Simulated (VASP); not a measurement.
# YHSe (P-6m2) in VASP: further runs, part 2 of 2

VASP 6.6.1. The steps go on from the part before.

### Step 4. Single point, r2SCAN

This run uses another cell than the first one, of 15.99 Å³/atom.

POSCAR reads:

```
YHSe
1.0
    3.7857764785      0.0000000000      0.0000000000
   -1.8928882393      3.2785786035      0.0000000000
    0.0000000000      0.0000000000      3.8636214182
Y H Se
1 1 1
Direct
    0.0000000000      0.0000000000      0.0000000000
    0.3333333333      0.6666666667      0.0000000000
    0.6666666667      0.3333333333      0.5000000000
```

INCAR.step1 reads:

```
PREC = Accurate
ENCUT = 520
ISMEAR = 0
SIGMA = 0.01
LREAL = False
LASPH = True
NELM = 80
NBANDS = 16
GGA = PE
ALGO = Normal
EDIFF = 1E-4
LWAVE = True
LCHARG = False
```

INCAR.step2 reads:

```
PREC = Accurate
ENCUT = 520
EDIFF = 1E-6
ISMEAR = 0
SIGMA = 0.01
LREAL = False
LASPH = True
NELM = 80
ALGO = Normal
ISIF = 2
LWAVE = False
LCHARG = False
METAGGA = R2SCAN
LMIXTAU = True
NBANDS = 16
ISTART = 1
```

KPOINTS reads:

```
Automatic mesh
0
Gamma
  8 8 6
```

Potentials or basis: VASP PAW PBE potentials, release 64 (Y_sv, H, Se).

On the command line:

```console
$ cat potpaw_PBE.64/Y_sv/POTCAR potpaw_PBE.64/H/POTCAR potpaw_PBE.64/Se/POTCAR > POTCAR
$ cp INCAR.step1 INCAR
$ mpirun -np 1 vasp_std > vasp.out
$ cp INCAR.step2 INCAR
$ mpirun -np 1 vasp_std > vasp.out
```

OUTCAR:

```text
PREC = Accurate
   ENCUT = 520
   EDIFF = 1E-6
   ISMEAR = 0
   LREAL = False
   LASPH = True
   NELM = 80
   ISIF = 2
   METAGGA = R2SCAN
   ISTART = 1

 ion  position               nearest neighbor table
   1  0.000  0.000  0.000-   2 2.19   2 2.19   2 2.19   3 2.92   3 2.92   3 2.92   3 2.92   3 2.92
                             3 2.92
   2  0.333  0.667  0.000-   1 2.19   1 2.19   1 2.19
   3  0.667  0.333  0.500-   1 2.92   1 2.92   1 2.92   1 2.92   1 2.92   1 2.92

  LATTYP: Found a hexagonal cell.
 ALAT       =     3.7857764785
 C/A-ratio  =     1.0205624765

  Lattice vectors:

 A1 = (   3.7857764785,   0.0000000000,   0.0000000000)
 A2 = (  -1.8928882393,   3.2785786035,   0.0000000000)
 A3 = (   0.0000000000,   0.0000000000,   3.8636214182)

Analysis of symmetry for initial positions (statically):
=====================================================================
 Subroutine PRICEL returns:
 Original cell was already a primitive cell.

 Routine SETGRP: Setting up the symmetry group for a
 hexagonal supercell.

 Subroutine GETGRP returns: Found 12 space group operations
 (whereof 12 operations were pure point group operations)
[... 169 lines left out ...]
 cond. band min:       6.0636747456   @ k =   0.0000   0.0000   0.0000
 fundamental gap:      2.0727343536
 Fermi energy:         4.1872847247

 k-point     1 :       0.0000    0.0000    0.0000
  band No.  band energies     occupation
      1     -39.2990      2.00000
      2     -18.6393      2.00000
      3     -18.5198      2.00000
      4     -18.5198      2.00000
      5      -9.6965      2.00000
      6       0.3930      2.00000
[... 433 lines left out ...]
      3     -18.7393      2.00000
      4     -18.5658      2.00000
      5      -8.6929      2.00000
      6      -0.6435      2.00000
[... 8 lines left out ...]
     15      12.1282      0.00000
     16      14.1234      0.00000

 [... further k-points ...]

------------------------ aborting loop because EDIFF is reached ----------------------------------------

  FORCE on cell =-STRESS in cart. coord.  units (eV):
  Direction    XX          YY          ZZ          XY          YZ          ZX
  --------------------------------------------------------------------------------------
  -------------------------------------------------------------------------------------
  Total        1.1906043      1.1906043      1.1862872     -0.0000000     -0.0000000      0.0000000
  in kB       39.7779956     39.7779956     39.6337624     -0.0000000     -0.0000000      0.0000000
  external PRESSURE =      39.7299179 kB  Pullay stress =       0.0000000 kB

 VOLUME and BASIS-vectors are now :
 -----------------------------------------------------------------------------
  energy-cutoff  :      520.00
  volume of cell :       47.96
      direct lattice vectors                 reciprocal lattice vectors
     3.785776478  0.000000000  0.000000000     0.264146604  0.152505113  0.000000000
    -1.892888239  3.278578604  0.000000000     0.000000000  0.305010226  0.000000000
     0.000000000  0.000000000  3.863621418     0.000000000  0.000000000  0.258824531

 POSITION                                       TOTAL-FORCE (eV/Angst)
 -----------------------------------------------------------------------------------
      0.00000      0.00000      0.00000        -0.000000     -0.000000      0.000000
     -0.00000      2.18572      0.00000        -0.000000      0.000000      0.000000
      1.89289      1.09286      1.93181         0.000000     -0.000000      0.000000
 -----------------------------------------------------------------------------------
    total drift:                               -0.000000      0.000000      0.000000

  FREE ENERGIE OF THE ION-ELECTRON SYSTEM (eV)
  ---------------------------------------------------
  free  energy   TOTEN  =       -43.0324580553 eV

  energy  without entropy=      -43.0324580553  energy(sigma->0) =      -43.03245806
```

It took 69 s on 1 thread of Intel Xeon 8481C, shared host; peak memory 0.21 GiB.

What came out:

```
Free energy            : -43.0325 eV
Pressure               : 4.0 GPa
Band gap on the k mesh : 2.07 eV (least direct gap 2.34 eV)
```

Levels at points of the mesh, in eV from the valence-band top:
```tsv
k point	band 5	band 6	band 7	band 8	band 9	band 10	band 11	band 12	band 13	band 14
(0.00, 0.00, 0.00)	-13.69	-3.60	-1.65	-1.47	-1.47	2.07	4.48	4.48	4.71	4.71
(0.50, 0.00, 0.00)	-12.63	-5.43	-2.40	-2.12	-1.40	3.33	3.99	5.19	5.22	5.59
(0.00, 0.00, 0.50)	-12.74	-6.45	-1.08	-1.08	0.00	2.34	2.34	4.39	4.39	5.90
(0.50, 0.00, 0.50)	-12.63	-3.97	-3.70	-3.24	-2.31	4.43	5.62	5.72	6.94	7.29
```

Caveat: the cell stands under pressure; the PAW data sets were made with another functional, which shifts forces and pressure a little.

### Step 5. Single point, r2SCAN

POSCAR reads:

```
YHSe
1.0
    3.8111794569      0.0000000000      0.0000000000
   -1.9055897285      3.3005782281      0.0000000000
    0.0000000000      0.0000000000      3.8900076744
Y H Se
1 1 1
Direct
    0.0000000000      0.0000000000      0.0000000000
    0.3333333333      0.6666666667      0.0000000000
    0.6666666667      0.3333333333      0.5000000000
```

INCAR.step1 reads:

```
SYSTEM = YHSe
PREC = Accurate
ENCUT = 520
ISMEAR = 0
SIGMA = 0.01
LREAL = .False.
LASPH = .True.
NELM = 100
NBANDS = 16
GGA = PE
ALGO = Normal
EDIFF = 1E-4
LWAVE = .True.
LCHARG = .False.
```

INCAR.step2 reads:

```
SYSTEM = YHSe
PREC = Accurate
ENCUT = 520
EDIFF = 1E-6
ISMEAR = 0
SIGMA = 0.01
LREAL = .False.
LASPH = .True.
NELM = 100
ALGO = Normal
ISIF = 2
LWAVE = .False.
LCHARG = .True.
METAGGA = R2SCAN
LMIXTAU = .True.
LELF = .True.
LVHAR = .True.
NBANDS = 16
ISTART = 1
```

KPOINTS reads:

```
Automatic mesh
0
Gamma
  8 8 6
  0 0 0
```

Potentials or basis: VASP PAW PBE potentials, release 64 (Y_sv, H, Se).

On the command line:

```console
$ cat potpaw_PBE.64/Y_sv/POTCAR potpaw_PBE.64/H/POTCAR potpaw_PBE.64/Se/POTCAR > POTCAR
$ cp INCAR.step1 INCAR
$ mpirun -np 1 vasp_std > vasp.out
$ cp INCAR.step2 INCAR
$ mpirun -np 1 vasp_std > vasp.out
```

OUTCAR:

```text
SYSTEM = YHSe
   PREC = Accurate
   ENCUT = 520
   EDIFF = 1E-6
   ISMEAR = 0
   LREAL = .False.
   LASPH = .True.
   NELM = 100
   ISIF = 2
   METAGGA = R2SCAN
   ISTART = 1

 ion  position               nearest neighbor table
   1  0.000  0.000  0.000-   2 2.20   2 2.20   2 2.20   3 2.94   3 2.94   3 2.94   3 2.94   3 2.94
                             3 2.94
   2  0.333  0.667  0.000-   1 2.20   1 2.20   1 2.20
   3  0.667  0.333  0.500-   1 2.94   1 2.94   1 2.94   1 2.94   1 2.94   1 2.94

  LATTYP: Found a hexagonal cell.
[... 651 lines left out ...]

  FORCE on cell =-STRESS in cart. coord.  units (eV):
  Direction    XX          YY          ZZ          XY          YZ          ZX
  --------------------------------------------------------------------------------------
  -------------------------------------------------------------------------------------
  Total        0.6033377      0.6033377      0.5990209     -0.0000000      0.0000000      0.0000000
  in kB       19.7547326     19.7547326     19.6133894     -0.0000000      0.0000000      0.0000000
  external PRESSURE =      19.7076182 kB  Pullay stress =       0.0000000 kB

 VOLUME and BASIS-vectors are now :
 -----------------------------------------------------------------------------
  energy-cutoff  :      520.00
  volume of cell :       48.93
      direct lattice vectors                 reciprocal lattice vectors
     3.811179457  0.000000000  0.000000000     0.262385965  0.151488608  0.000000000
    -1.905589729  3.300578228  0.000000000     0.000000000  0.302977215  0.000000000
     0.000000000  0.000000000  3.890007674     0.000000000  0.000000000  0.257068902

 POSITION                                       TOTAL-FORCE (eV/Angst)
 -----------------------------------------------------------------------------------
      0.00000      0.00000      0.00000        -0.000000     -0.000000      0.000000
     -0.00000      2.20039      0.00000         0.000000      0.000000      0.000000
      1.90559      1.10019      1.94500        -0.000000      0.000000      0.000000
 -----------------------------------------------------------------------------------
    total drift:                               -0.000000      0.000000      0.000000

  FREE ENERGIE OF THE ION-ELECTRON SYSTEM (eV)
  ---------------------------------------------------
  free  energy   TOTEN  =       -43.0508153406 eV

  energy  without entropy=      -43.0508153406  energy(sigma->0) =      -43.05081534
```

OUTCAR.step1:

```text
SYSTEM = YHSe
   PREC = Accurate
   ENCUT = 520
   ISMEAR = 0
   LREAL = .False.
   LASPH = .True.
   NELM = 100
[... 681 lines left out ...]
      0.00000      0.00000      0.00000         0.000000     -0.000000      0.000000
     -0.00000      2.20039      0.00000         0.000000     -0.000000      0.000000
      1.90559      1.10019      1.94500        -0.000000      0.000000      0.000000
 -----------------------------------------------------------------------------------
    total drift:                               -0.000000      0.000000      0.000000

  FREE ENERGIE OF THE ION-ELECTRON SYSTEM (eV)
  ---------------------------------------------------
  free  energy   TOTEN  =       -17.6743439077 eV

  energy  without entropy=      -17.6743439077  energy(sigma->0) =      -17.67434391
```

OSZICAR.step1:

```text
N       E                     dE             d eps       ncg     rms          rms(c)
DAV:   1     0.594596191462E+02    0.59460E+02   -0.89086E+03  1280   0.106E+03
DAV:   2    -0.157222822789E+02   -0.75182E+02   -0.73036E+02  1752   0.210E+02
DAV:   3    -0.187722811048E+02   -0.30500E+01   -0.30354E+01  1784   0.342E+01
DAV:   4    -0.188536259379E+02   -0.81345E-01   -0.81313E-01  1632   0.507E+00
DAV:   5    -0.188555796362E+02   -0.19537E-02   -0.19537E-02  1704   0.675E-01    0.288E+01
DAV:   6    -0.178305378321E+02    0.10250E+01   -0.12402E+00  1584   0.659E+00    0.207E+01
DAV:   7    -0.177155836187E+02    0.11495E+00   -0.11820E+00  1728   0.637E+00    0.499E+00
DAV:   8    -0.176780866860E+02    0.37497E-01   -0.32574E-01  1424   0.326E+00    0.354E-01
DAV:   9    -0.176743708994E+02    0.37158E-02   -0.21321E-02  1352   0.892E-01    0.231E-01
DAV:  10    -0.176743293096E+02    0.41590E-04   -0.14049E-03  1752   0.256E-01    0.232E-01
DAV:  11    -0.176743439077E+02   -0.14598E-04   -0.10708E-04  1048   0.842E-02
   1 F= -.17674344E+02 E0= -.17674344E+02  d E =0.000000E+00
```

It took 88 s on 1 thread of Intel Xeon 8481C, shared host; peak memory 0.21 GiB.

What came out:

```
Free energy            : -43.0508 eV
Pressure               : 2.0 GPa
Band gap on the k mesh : 2.07 eV (least direct gap 2.35 eV)
```

Levels at points of the mesh, in eV from the valence-band top:
| k point | band 6 | band 7 | band 8 | band 9 | band 10 | band 11 | band 12 | band 13 |
| --- | --- | --- | --- | --- | --- | --- | --- | --- |
| (0.00, 0.00, 0.00) | -3.56 | -1.64 | -1.44 | -1.44 | 2.07 | 4.42 | 4.42 | 4.65 |
| (0.50, 0.00, 0.00) | -5.34 | -2.35 | -2.07 | -1.38 | 3.30 | 3.96 | 5.10 | 5.16 |
| (0.00, 0.00, 0.50) | -6.35 | -1.06 | -1.06 | 0.00 | 2.35 | 2.35 | 4.36 | 4.36 |
| (0.50, 0.00, 0.50) | -3.89 | -3.63 | -3.22 | -2.25 | 4.37 | 5.53 | 5.62 | 6.80 |

Caveat: the PAW data sets were made with another functional, which shifts forces and pressure a little. A k mesh can miss the band edges.

### Step 6. Single point, r2SCAN

This run uses another cell than the first one, of 15.99 Å³/atom.

POSCAR reads:

```
YHSe
1.0
    3.7857764785      0.0000000000      0.0000000000
   -1.8928882393      3.2785786035      0.0000000000
    0.0000000000      0.0000000000      3.8636214182
Y H Se
1 1 1
Direct
    0.0000000000      0.0000000000      0.0000000000
    0.3333333333      0.6666666667      0.0000000000
    0.6666666667      0.3333333333      0.5000000000
```

INCAR.step1 reads:

```
SYSTEM = YHSe
PREC = Accurate ; ENCUT = 520
ISMEAR = 0 ; SIGMA = 0.01
LREAL = .FALSE. ; LASPH = .TRUE.
NELM = 100 ; NBANDS = 16
GGA = PE ; ALGO = Normal
EDIFF = 1E-4 ; LWAVE = .TRUE.
LCHARG = .FALSE.
```

INCAR.step2 reads:

```
SYSTEM = YHSe
PREC = Accurate ; ENCUT = 520
EDIFF = 1E-6 ; ISMEAR = 0
SIGMA = 0.01 ; LREAL = .FALSE.
LASPH = .TRUE. ; NELM = 100
ALGO = Normal ; ISIF = 2
LWAVE = .FALSE. ; LCHARG = .FALSE.
METAGGA = R2SCAN ; LMIXTAU = .TRUE.
NBANDS = 16 ; ISTART = 1
```

KPOINTS reads:

```
Automatic mesh
0
G
  8 8 6
  0 0 0
```

Potentials or basis: VASP PAW PBE potentials, release 64 (Y_sv, H, Se).

On the command line:

```console
$ cat potpaw_PBE.64/Y_sv/POTCAR potpaw_PBE.64/H/POTCAR potpaw_PBE.64/Se/POTCAR > POTCAR
$ cp INCAR.step1 INCAR
$ mpirun -np 1 vasp_std > vasp.out
$ cp INCAR.step2 INCAR
$ mpirun -np 1 vasp_std > vasp.out
```

Wall time 3 min (1 thread of Intel Xeon 8481C, shared host); peak memory 0.21 GiB.

It converged, with:

```
Free energy            : -43.0325 eV
Pressure               : 4.0 GPa
Band gap on the k mesh : 2.07 eV (least direct gap 2.34 eV)
```

Levels at points of the mesh, in eV from the valence-band top:
| k point | band 7 | band 8 | band 9 | band 10 | band 11 | band 12 |
| --- | --- | --- | --- | --- | --- | --- |
| (0.00, 0.00, 0.00) | -1.65 | -1.47 | -1.47 | 2.07 | 4.48 | 4.48 |
| (0.50, 0.00, 0.00) | -2.40 | -2.12 | -1.40 | 3.33 | 3.99 | 5.19 |
| (0.00, 0.00, 0.50) | -1.08 | -1.08 | 0.00 | 2.34 | 2.34 | 4.39 |
| (0.50, 0.00, 0.50) | -3.70 | -3.24 | -2.31 | 4.43 | 5.62 | 5.72 |

Caveat: the cell stands under pressure; the PAW data sets were made with another functional, which shifts forces and pressure a little.

### Step 7. The runs side by side

| cell | gap on the mesh (eV) | pressure (GPa) |
| --- | --- | --- |
| a = 3.811, b = 3.811, c = 3.890 Å, angles 90.0, 90.0, 120.0°, 3 atoms | 2.07 | 2.0 |
| a = 3.869, b = 3.869, c = 3.952 Å, angles 90.0, 90.0, 120.0°, 3 atoms | 2.08 | -2.0 |
| a = 3.786, b = 3.786, c = 3.864 Å, angles 90.0, 90.0, 120.0°, 3 atoms | 2.07 | 4.0 |

Alike in all rows: task single point; level r2SCAN; potentials or basis VASP PAW PBE potentials, release 64 (Y_sv, H, Se); no spin polarisation; k mesh 8 × 8 × 6; cutoff (eV) 520; smearing gaussian 0.01 eV.

Caveats: the PAW data sets were made with another functional, which shifts forces and pressure a little; the cell stands under pressure (at least some runs).

Total energies depend on the potentials used, so only differences within one code and one set of settings carry meaning.
